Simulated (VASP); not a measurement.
# CaSiAu (P-6m2) in VASP: further runs, part 2 of 2

VASP 6.6.1.

## (3) Single point, BLYP

Contents of INCAR:

```
  PREC = Accurate
  ENCUT = 500
  EDIFF = 1E-6
  ISMEAR = 0
  SIGMA = 0.1
  LREAL = False
  LASPH = True
  NELM = 120
  ALGO = Normal
  ISIF = 2
  LWAVE = False
  LCHARG = False
  GGA = B5
  ALDAX = 1.0
  AGGAX = 1.0
  AGGAC = 1.0
  ALDAC = 0.0
  NBANDS = 20
  GGA_COMPAT = False
```

Contents of KPOINTS:

```
regular mesh
0
Gamma
  9 9 9
```

Contents of POSCAR:

```
CaSiAu
1.0
    4.3275940000      0.0000000000      0.0000000000
   -2.1637970000      3.7478060000      0.0000000000
    0.0000000000      0.0000000000      3.9424950000
Ca Si Au
1 1 1
Direct
    0.3333333333      0.6666666667      0.0000000000
    0.0000000000      0.0000000000      0.5000000000
    0.6666666667      0.3333333333      0.5000000000
```

Potentials or basis: VASP PAW PBE potentials, release 64 (Ca_sv, Si, Au).

On the command line:

```bash
cat potpaw_PBE.64/Ca_sv/POTCAR potpaw_PBE.64/Si/POTCAR potpaw_PBE.64/Au/POTCAR > POTCAR
mpirun -np 1 vasp_std > vasp.out
```

OUTCAR:

```text
PREC = Accurate
   ENCUT = 500
   EDIFF = 1E-6
   ISMEAR = 0
   LREAL = False
   LASPH = True
   NELM = 120
   ISIF = 2
   GGA = B5

 ion  position               nearest neighbor table
   1  0.333  0.667  0.000-   3 3.18   3 3.18   3 3.18   3 3.18   3 3.18   3 3.18
   2  0.000  0.000  0.500-   3 2.50   3 2.50   3 2.50
   3  0.667  0.333  0.500-   2 2.50   2 2.50   2 2.50   1 3.18   1 3.18   1 3.18   1 3.18   1 3.18
                             1 3.18

  LATTYP: Found a hexagonal cell.
 ALAT       =     4.3275940000
 C/A-ratio  =     0.9110131403

  Lattice vectors:

 A1 = (   4.3275940000,   0.0000000000,   0.0000000000)
 A2 = (  -2.1637970000,   3.7478060000,   0.0000000000)
 A3 = (   0.0000000000,   0.0000000000,   3.9424950000)

Analysis of symmetry for initial positions (statically):
=====================================================================
 Subroutine PRICEL returns:
 Original cell was already a primitive cell.

 Routine SETGRP: Setting up the symmetry group for a
 hexagonal supercell.

 Subroutine GETGRP returns: Found 12 space group operations
 (whereof 12 operations were pure point group operations)
 out of a pool of 24 trial point group operations.

[... 164 lines left out ...]

 E-fermi :   6.5553     XC(G=0):  -9.6901

 val. band max:        6.5330609258   @ k =   0.2222   0.0000   0.1111
 cond. band min:       6.5733007337   @ k =   0.2222   0.0000   0.2222
 fundamental gap:      0.0402398079
 Fermi energy:         6.5552907404

 k-point     1 :       0.0000    0.0000    0.0000
  band No.  band energies     occupation
      1     -34.4457      2.00000
      2     -15.5757      2.00000
      3     -15.5757      2.00000
      4     -15.5491      2.00000
      5      -3.2860      2.00000
      6       0.6109      2.00000
[... 541 lines left out ...]
     19      13.5330      0.00000
     20      13.5970      0.00000

 [... further k-points ...]

------------------------ aborting loop because EDIFF is reached ----------------------------------------

  FORCE on cell =-STRESS in cart. coord.  units (eV):
  Direction    XX          YY          ZZ          XY          YZ          ZX
  --------------------------------------------------------------------------------------
  -------------------------------------------------------------------------------------
  Total        2.2682902      2.2682898      1.8610301     -0.0000000      0.0000000      0.0000000
  in kB       56.8348133     56.8348030     46.6304085     -0.0000000      0.0000000      0.0000000
  external PRESSURE =      53.4333416 kB  Pullay stress =       0.0000000 kB

 VOLUME and BASIS-vectors are now :
 -----------------------------------------------------------------------------
  energy-cutoff  :      500.00
  volume of cell :       63.94
      direct lattice vectors                 reciprocal lattice vectors
     4.327594000  0.000000000  0.000000000     0.231075281  0.133411388  0.000000000
    -2.163797000  3.747806000  0.000000000     0.000000000  0.266822776  0.000000000
     0.000000000  0.000000000  3.942495000     0.000000000  0.000000000  0.253646485

 POSITION                                       TOTAL-FORCE (eV/Angst)
 -----------------------------------------------------------------------------------
     -0.00000      2.49854      0.00000        -0.000000      0.000000      0.000000
      0.00000      0.00000      1.97125         0.000000      0.000000      0.000000
      2.16380      1.24927      1.97125        -0.000000     -0.000000      0.000000
 -----------------------------------------------------------------------------------
    total drift:                                0.000001     -0.000003     -0.000000

  FREE ENERGIE OF THE ION-ELECTRON SYSTEM (eV)
  ---------------------------------------------------
  free  energy   TOTEN  =       -10.4237133755 eV

  energy  without entropy=      -10.4143967429  energy(sigma->0) =      -10.41905506
```

OSZICAR:

```text
N       E                     dE             d eps       ncg     rms          rms(c)
DAV:   1     0.165961169088E+03    0.16596E+03   -0.11765E+04  2400   0.112E+03
DAV:   2    -0.409611159152E+01   -0.17006E+03   -0.16552E+03  2624   0.292E+02
DAV:   3    -0.117498576075E+02   -0.76537E+01   -0.75830E+01  4076   0.527E+01
DAV:   4    -0.119199147803E+02   -0.17006E+00   -0.16930E+00  3144   0.666E+00
DAV:   5    -0.119257851598E+02   -0.58704E-02   -0.58695E-02  3484   0.110E+00    0.940E+00
DAV:   6    -0.105388545822E+02    0.13869E+01   -0.10711E+01  2688   0.217E+01    0.534E+00
DAV:   7    -0.104399439186E+02    0.98911E-01   -0.78687E-01  2652   0.648E+00    0.239E+00
DAV:   8    -0.104262036111E+02    0.13740E-01   -0.62848E-02  3228   0.168E+00    0.644E-01
DAV:   9    -0.104234605600E+02    0.27431E-02   -0.16404E-02  2692   0.987E-01    0.135E-01
DAV:  10    -0.104236582991E+02   -0.19774E-03   -0.72428E-04  3180   0.162E-01    0.546E-02
DAV:  11    -0.104237130414E+02   -0.54742E-04   -0.10306E-04  3028   0.601E-02    0.118E-02
DAV:  12    -0.104237133755E+02   -0.33412E-06   -0.45623E-06  3188   0.132E-02
   1 F= -.10423713E+02 E0= -.10419055E+02  d E =-.931663E-02
```

stdout:

```text
POSCAR found type information on POSCAR CaSiAu
 POSCAR found :  3 types and       3 ions
 scaLAPACK will be used
 -----------------------------------------------------------------------------
|                                                                             |
|                                                                             |
|     You enforced a specific xc type in the INCAR file but a different       |
|     I HOPE YOU KNOW WHAT YOU ARE DOING!                                     |
|                                                                             |
 -----------------------------------------------------------------------------

 LDA part: xc-table for (Slater(with rela. corr.)+VWN5), standard interpolation
 POSCAR, INCAR and KPOINTS ok, starting setup
 FFT: planning ... GRIDC
 FFT: planning ... GRID_SOFT
 FFT: planning ... GRID
 WAVECAR not read
 entering main loop
```

Run time: 56 s. Hardware: 1 thread of Intel Xeon 8481C, shared host; peak memory 0.23 GiB.

What came out:

- Free energy: -10.4237 eV
- Pressure: 5.3 GPa
- Band gap on the k mesh: zero (an odd number of electrons rules out a gap without spin polarisation)

Caveat: the cell stands under pressure; the PAW data sets were made with another functional, which shifts forces and pressure a little; spin-orbit coupling is left out, which moves the levels of the heavy elements.

## (4) Single point, LDA

Contents of INCAR:

```
SYSTEM = CaSiAu
PREC = Accurate ; ENCUT = 500
EDIFF = 1E-6 ; ISMEAR = 0
SIGMA = 0.1 ; LREAL = .FALSE.
LASPH = .TRUE. ; NELM = 120
ALGO = Normal ; ISIF = 2
LWAVE = .FALSE. ; LCHARG = .TRUE.
GGA = CA ; LELF = .TRUE.
LVHAR = .TRUE. ; NBANDS = 20
GGA_COMPAT = .FALSE.
```

Contents of KPOINTS:

```
regular mesh
0
G
  9 9 9
  0 0 0
```

POSCAR is that of step 3.

Potentials or basis: VASP PAW LDA potentials, release 64 (Ca_sv, Si, Au).

On the command line:

```bash
cat potpaw_LDA.64/Ca_sv/POTCAR potpaw_LDA.64/Si/POTCAR potpaw_LDA.64/Au/POTCAR > POTCAR
mpirun -np 1 vasp_std > vasp.out
```

It took 36 s on 1 thread of Intel Xeon 8481C, shared host; peak memory 0.21 GiB.

Results (log left out):

```
Free energy            : -14.7218 eV
Pressure               : -4.3 GPa
Band gap on the k mesh : zero (an odd number of electrons rules out a gap without spin polarisation)
```

Stress tensor (GPa, compression positive):
```
-4.84  0.00  0.00
 0.00 -4.84  0.00
 0.00  0.00 -3.11
```

Levels at points of the mesh, in eV from the Fermi level:
| k point | band 8 | band 9 | band 10 | band 11 | band 12 | band 13 | band 14 | band 15 | band 16 | band 17 |
| --- | --- | --- | --- | --- | --- | --- | --- | --- | --- | --- |
| (0.00, 0.00, 0.00) | -5.21 | -4.69 | -4.69 | 0.31 | 0.49 | 0.49 | 0.85 | 2.62 | 3.98 | 3.98 |

Caveat: the cell stands under tension; spin-orbit coupling is left out, which moves the levels of the heavy elements.

## (5) The runs side by side

| level | potentials or basis | gap on the mesh (eV) | pressure (GPa) |
| --- | --- | --- | --- |
| PBEsol | VASP PAW PBE potentials, release 64 (Ca_sv, Si, Au) | none | -2.0 |
| BLYP | VASP PAW PBE potentials, release 64 (Ca_sv, Si, Au) | none | 5.3 |
| LDA | VASP PAW LDA potentials, release 64 (Ca_sv, Si, Au) | none | -4.3 |

Alike in all rows: task single point; no spin polarisation; cell as given; k mesh 9 × 9 × 9; cutoff (eV) 500; smearing gaussian 0.1 eV.

Caveats: spin-orbit coupling is left out, which moves the levels of the heavy elements; the PAW data sets were made with another functional, which shifts forces and pressure a little (at least some runs); the cell stands under pressure (at least some runs); the cell stands under tension (at least some runs).

Total energies depend on the potentials used, so only differences within one code and one set of settings carry meaning.

The gap in the log of VASP goes by the Fermi energy; the results here count the filled bands.